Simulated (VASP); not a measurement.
# BaCd2Ge2 (w03) (I4/mmm) in VASP: single point with PBEsol

Aim: the single point of BaCd2Ge2 (w03) with PBEsol.

Program: VASP 6.6.1. These are calculated values, not measurements. Logs are shortened: lines on timing, memory, paths and dates and some standing lists are left out, and cuts for length are marked.

### 1 The structure

It takes space group I4/mmm (No. 139, tetragonal). The conventional cell has a = 4.622 Å, b = 4.622 Å, c = 11.369 Å, α = 90.00°, β = 90.00°, γ = 90.00°. Ba (site symmetry 4/mmm) has 8 Ge at 3.51 Å and 8 Cd at 3.66 Å as nearest neighbours. Around Cd (site symmetry -4m2) lie 4 Ge at 2.79 Å. Around Ge (site symmetry 4mm) lie 1 Ge at 2.56 Å and 4 Cd at 2.79 Å.

### 2 Single point, PBEsol

File INCAR:

```
PREC = Accurate
ENCUT = 520
EDIFF = 1E-6
ISMEAR = 0
SIGMA = 0.3
LREAL = False
LASPH = True
NELM = 100
ALGO = Fast
ISIF = 2
LWAVE = False
LCHARG = False
GGA = PS
NBANDS = 39
```

File KPOINTS:

```
Automatic mesh
0
Gamma
  10 10 10
```

File POSCAR:

```
BaCd2Ge2
1.0
   -2.3111488238      2.3111488238      5.6844900952
    2.3111488238     -2.3111488238      5.6844900952
    2.3111488238      2.3111488238     -5.6844900952
Ba Cd Ge
1 2 2
Direct
    0.0000000000      0.0000000000      0.0000000000
    0.7500000000      0.2500000000      0.5000000000
    0.2500000000      0.7500000000      0.5000000000
    0.3875345713      0.3875345713      0.0000000000
    0.6124654287      0.6124654287      0.0000000000
```

Potentials or basis: VASP PAW PBE potentials, release 64 (Ba_sv, Cd, Ge_d).

The run is started by

```sh
$ cat potpaw_PBE.64/Ba_sv/POTCAR potpaw_PBE.64/Cd/POTCAR potpaw_PBE.64/Ge_d/POTCAR > POTCAR
$ mpirun -np 1 vasp_std > vasp.out
```

OUTCAR:

```text
PREC = Accurate
   ENCUT = 520
   EDIFF = 1E-6
   ISMEAR = 0
   LREAL = False
   LASPH = True
   NELM = 100
   ISIF = 2
   GGA = PS

 ion  position               nearest neighbor table
   1  0.000  0.000  0.000-   5 3.51   5 3.51   5 3.51   4 3.51   5 3.51   4 3.51   4 3.51   4 3.51
                             2 3.66   3 3.66   2 3.66   3 3.66   2 3.66   2 3.66   3 3.66   3 3.66
   2  0.750  0.250  0.500-   4 2.79   5 2.79   4 2.79   5 2.79   3 3.27   3 3.27   3 3.27   3 3.27
                             1 3.66   1 3.66   1 3.66   1 3.66
   3  0.250  0.750  0.500-   4 2.79   5 2.79   4 2.79   5 2.79   2 3.27   2 3.27   2 3.27   2 3.27
                             1 3.66   1 3.66   1 3.66   1 3.66
   4  0.388  0.388  0.000-   5 2.56   3 2.79   2 2.79   3 2.79   2 2.79   1 3.51   1 3.51   1 3.51
                             1 3.51
   5  0.612  0.612  0.000-   4 2.56   2 2.79   3 2.79   2 2.79   3 2.79   1 3.51   1 3.51   1 3.51
                             1 3.51

  LATTYP: Found a body centered tetragonal cell.
 ALAT       =     4.6222976476
 C/A-ratio  =     2.4595950017

  Lattice vectors:

 A1 = (  -2.3111488238,   2.3111488238,   5.6844900952)
 A2 = (   2.3111488238,  -2.3111488238,   5.6844900952)
 A3 = (   2.3111488238,   2.3111488238,  -5.6844900952)

Analysis of symmetry for initial positions (statically):
=====================================================================
 Subroutine PRICEL returns:
 Original cell was already a primitive cell.

 Routine SETGRP: Setting up the symmetry group for a
 body centered tetragonal supercell.

 Subroutine GETGRP returns: Found 16 space group operations
 (whereof 16 operations were pure point group operations)
 out of a pool of 16 trial point group operations.

The static configuration has the point symmetry D_4h.

Analysis of symmetry for dynamics (positions and initial velocities):
=====================================================================
 Subroutine PRICEL returns:
 Original cell was already a primitive cell.

 Routine SETGRP: Setting up the symmetry group for a
 body centered tetragonal supercell.

 Subroutine GETGRP returns: Found 16 space group operations
 (whereof 16 operations were pure point group operations)
 out of a pool of 16 trial point group operations.

The dynamic configuration has the point symmetry D_4h.

 Subroutine INISYM returns: Found 16 space group operations
 (whereof 16 operations are pure point group operations),
 and found     1 'primitive' translations

----------------------------------------------------------------------------------------

                                     Primitive cell

  volume of cell :     121.4527

  direct lattice vectors                    reciprocal lattice vectors
    -2.311148824  2.311148824  5.684490095     0.000000000  0.216342624  0.087958637
     2.311148824 -2.311148824  5.684490095     0.216342624  0.000000000  0.087958637
     2.311148824  2.311148824 -5.684490095     0.216342624  0.216342624  0.000000000

  length of vectors
     6.557152234  6.557152234  6.557152234     0.233539831  0.233539831  0.305954672

  position of ions in fractional coordinates (direct lattice)
     0.000000000  0.000000000  0.000000000
     0.750000000  0.250000000  0.500000000
     0.250000000  0.750000000  0.500000000
     0.387534571  0.387534571  0.000000000
     0.612465429  0.612465429  0.000000000

  ion indices of the primitive-cell ions
   primitive index   ion index
                 1           1
                 2           2
                 3           3
                 4           4
                 5           5

----------------------------------------------------------------------------------------

 KPOINTS: Automatic mesh

Automatic generation of k-mesh.
 Grid dimensions read from file:
 generate k-points for:   10   10   10

 Generating k-lattice:

  Cartesian coordinates                     Fractional coordinates (reciprocal lattice)
     0.000000000  0.021634262  0.008795864     0.100000000  0.000000000 -0.000000000
     0.021634262  0.000000000  0.008795864     0.000000000  0.100000000 -0.000000000
     0.021634262  0.021634262  0.000000000     0.000000000  0.000000000  0.100000000

  Length of vectors
     0.023353983  0.023353983  0.030595467

  Shift w.r.t. Gamma in fractional coordinates (k-lattice)
     0.000000000  0.000000000  0.000000000

 Subroutine IBZKPT returns following result:
 ===========================================

 Found    102 irreducible k-points:

 Following reciprocal coordinates:
            Coordinates               Weight
  0.000000  0.000000  0.000000      1.000000
  0.100000 -0.000000  0.000000      8.000000
  0.200000 -0.000000  0.000000      8.000000
  0.300000  0.000000  0.000000      8.000000
  0.400000 -0.000000  0.000000      8.000000
  0.500000  0.000000  0.000000      4.000000
[... 16 lines left out ...]
  0.300000  0.300000  0.000000      8.000000
  0.400000  0.300000  0.000000     16.000000
 [... further k-points ...]
   k-points           NKPTS =    102   k-points in BZ     NKDIM =    102   number of bands    NBANDS=     39
   number of dos      NEDOS =    301   number of ions     NIONS =      5
   total plane-waves  NPLWV = 125000
   dimension x,y,z NGX =    50 NGY =   50 NGZ =   50
   dimension x,y,z NGXF=   100 NGYF=  100 NGZF=  100
   ions per type =               1   2   2
   NGX,Y,Z   is equivalent  to a cutoff of  12.68, 12.68, 12.68 a.u.
   NGXF,Y,Z  is equivalent  to a cutoff of  25.35, 25.35, 25.35 a.u.
 SYSTEM =  unknown system
   PREC   = accura    normal or accurate (medium, high low for compatibility)
   ISTART =      0    job   : 0-new  1-cont  2-samecut
   ICHARG =      2    charge: 1-file 2-atom 10-const
   ISPIN  =      1    spin polarized calculation?
   LNONCOLLINEAR =      F non collinear calculations
   LSORBIT =      F    spin-orbit coupling
   LASPH  =      T    aspherical Exc in radial PAW
   ENCUT  =  520.0 eV  38.22 Ry    6.18 a.u.  12.19 12.19 12.19*2*pi/ulx,y,z
   NELM   =    100;   NELMIN=  2; NELMDL= -5     # of ELM steps
   EDIFF  = 0.1E-05   stopping-criterion for ELM
   LREAL  =      F    real-space projection
   EDIFFG = 0.1E-04   stopping-criterion for IOM
   NSW    =      0    number of steps for IOM
   IBRION =     -1    ionic relax: 0-MD 1-quasi-New 2-CG
   NFREE  =      0    steps in history (QN), initial steepest desc. (CG)
   ISIF   =      2    stress and relaxation
   ISYM   =      2    0-nonsym 1-usesym 2-fastsym
   POTIM  = 0.5000    time-step for ionic-motion
   TEBEG  =    0.0;   TEEND  =   0.0 temperature during run
   PSTRESS=    0.0 pullay stress
   NELECT =      62.0000    total number of electrons
   NUPDOWN=      -1.0000    fix difference up-down
   EMIN   =  10.00;   EMAX   =-10.00  energy-range for DOS
   EFERMI =   0.00;   METHOD = LEGACY
   ISMEAR =     0;   SIGMA  =   0.30  broadening in eV -4-tet -1-fermi 0-gaus
   EFERMI_NEDOS =   21; number of points for ismear=-14 and -15
   IALGO  =     68    algorithm
   IMIX   =      4    mixing-type and parameters
     AMIX     =   0.40;   BMIX     =  1.00
     AMIX_MAG =   1.60;   BMIX_MAG =  1.00
  volume/ion in A,a.u.               =      24.29       163.92
  Fermi-wavevector in a.u.,A,eV,Ry     =   1.308387  2.472493 23.291501  1.711877
  Thomas-Fermi vector in A             =   2.439057
   LORBIT       =      0    0 simple, 1 ext, 2 COOP (PROOUT), +10 PAW based schemes
   GGA     = PS    functional components
   LHFCALC =     F    Hartree Fock is set to
   AEXX    =    0.0000 exact exchange contribution
   IVDW    =     0    specifies the selected vdW correction
   LEPSILON=     F    determine dielectric tensor
   LRPA    =     F    only Hartree local field effects (RPA)
 non-spin polarized calculation
 RMM-DIIS sequential band-by-band and
 Gauss-broadening in eV      SIGMA  =   0.30
  energy-cutoff  :      520.00
  volume of cell :      121.45
 maximum number of plane-waves:      3302
 NGX is ok and might be reduce to    50
   NGX = 25   NGY = 25   NGZ = 25

 number of electron      61.9999994 magnetization

 Free energy of the ion-electron system (eV)
  ---------------------------------------------------
  ext. energy  EPLUGINS =         0.00000000
  ---------------------------------------------------
  free energy    TOTEN  =       -16.38093254 eV

  energy without entropy =      -16.29763955  energy(sigma->0) =      -16.33928605

 E-fermi :   4.0586     XC(G=0): -10.5117

 val. band max:        4.0466497245   @ k =  -0.3000  -0.4000   0.2000
 cond. band min:       4.0640896182   @ k =  -0.2000   0.3000   0.2000
 fundamental gap:      0.0174398937
 Fermi energy:         4.0585961270

 k-point     1 :       0.0000    0.0000    0.0000
  band No.  band energies     occupation
      1     -23.8963      2.00000
      2     -20.4808      2.00000
      3     -20.4106      2.00000
      4     -20.4106      2.00000
      5     -20.3468      2.00000
      6     -20.3468      2.00000
[... 31 lines left out ...]
     38       9.2085      0.00000
     39       9.2121      0.00000

 k-point     2 :       0.1000   -0.0000    0.0000
  band No.  band energies     occupation
      1     -23.8951      2.00000
      2     -20.4808      2.00000
      3     -20.4106      2.00000
      4     -20.4106      2.00000
      5     -20.3469      2.00000
      6     -20.3468      2.00000
[... 31 lines left out ...]
     38       9.0248      0.00000
     39       9.1003      0.00000

 k-point     3 :       0.2000   -0.0000    0.0000
  band No.  band energies     occupation
      1     -23.8922      2.00000
      2     -20.4808      2.00000
      3     -20.4107      2.00000
      4     -20.4107      2.00000
      5     -20.3469      2.00000
      6     -20.3467      2.00000
[... 832 lines left out ...]
 k-point    23 :       0.3000    0.3000    0.0000
  band No.  band energies     occupation
      1     -23.8814      2.00000
      2     -20.4806      2.00000
      3     -20.4116      2.00000
      4     -20.4110      2.00000
      5     -20.3469      2.00000
      6     -20.3466      2.00000
[... 31 lines left out ...]
     38       8.3009      0.00000
     39       9.3339      0.00000

 k-point    24 :       0.4000    0.3000    0.0000
  band No.  band energies     occupation
      1     -23.8788      2.00000
      2     -20.4805      2.00000
      3     -20.4119      2.00000
      4     -20.4110      2.00000
      5     -20.3471      2.00000
      6     -20.3465      2.00000
[... 31 lines left out ...]
     38       8.7819      0.00000
     39       8.9791      0.00000

 [... further k-points ...]

------------------------ aborting loop because EDIFF is reached ----------------------------------------

  FORCE on cell =-STRESS in cart. coord.  units (eV):
  Direction    XX          YY          ZZ          XY          YZ          ZX
  --------------------------------------------------------------------------------------
  -------------------------------------------------------------------------------------
  Total        0.3255030      0.3255030      0.3161612      0.0000000      0.0000000      0.0000000
  in kB        4.2939619      4.2939619      4.1707273      0.0000000      0.0000000      0.0000000
  external PRESSURE =       4.2528837 kB  Pullay stress =       0.0000000 kB

 VOLUME and BASIS-vectors are now :
 -----------------------------------------------------------------------------
  energy-cutoff  :      520.00
  volume of cell :      121.45
      direct lattice vectors                 reciprocal lattice vectors
    -2.311148824  2.311148824  5.684490095     0.000000000  0.216342624  0.087958637
     2.311148824 -2.311148824  5.684490095     0.216342624  0.000000000  0.087958637
     2.311148824  2.311148824 -5.684490095     0.216342624  0.216342624  0.000000000

 POSITION                                       TOTAL-FORCE (eV/Angst)
 -----------------------------------------------------------------------------------
      0.00000      0.00000      0.00000        -0.000000     -0.000000     -0.000000
      0.00000      2.31115      2.84225        -0.000000     -0.000000     -0.000000
      2.31115      0.00000      2.84225        -0.000000     -0.000000     -0.000000
      0.00000      0.00000      4.40587         0.000000      0.000000      0.009476
      0.00000      0.00000      6.96311         0.000000      0.000000     -0.009476
 -----------------------------------------------------------------------------------
    total drift:                               -0.000000     -0.000000      0.000000

  FREE ENERGIE OF THE ION-ELECTRON SYSTEM (eV)
  ---------------------------------------------------
  free  energy   TOTEN  =       -16.3809325410 eV

  energy  without entropy=      -16.2976395523  energy(sigma->0) =      -16.33928605
```

Wall time 15 min (1 thread of Intel Xeon 6975P-C (Granite Rapids), shared host); peak memory 0.68 GiB.

What came out:

| Item | Value |
| --- | --- |
| Free energy | -16.3809 eV |
| Pressure | 0.4 GPa |
| Largest force | 0.009 eV/Å |
| Band gap on the k mesh | none (metal or under the smearing width) |

Forces on the atoms (eV/Å):
```
Ba   0.000  0.000  0.000
Cd   0.000  0.000  0.000
Cd   0.000  0.000  0.000
Ge   0.000  0.000  0.009
Ge   0.000  0.000 -0.009
```

Caveat: the PAW data sets were made with another functional, which shifts forces and pressure a little.
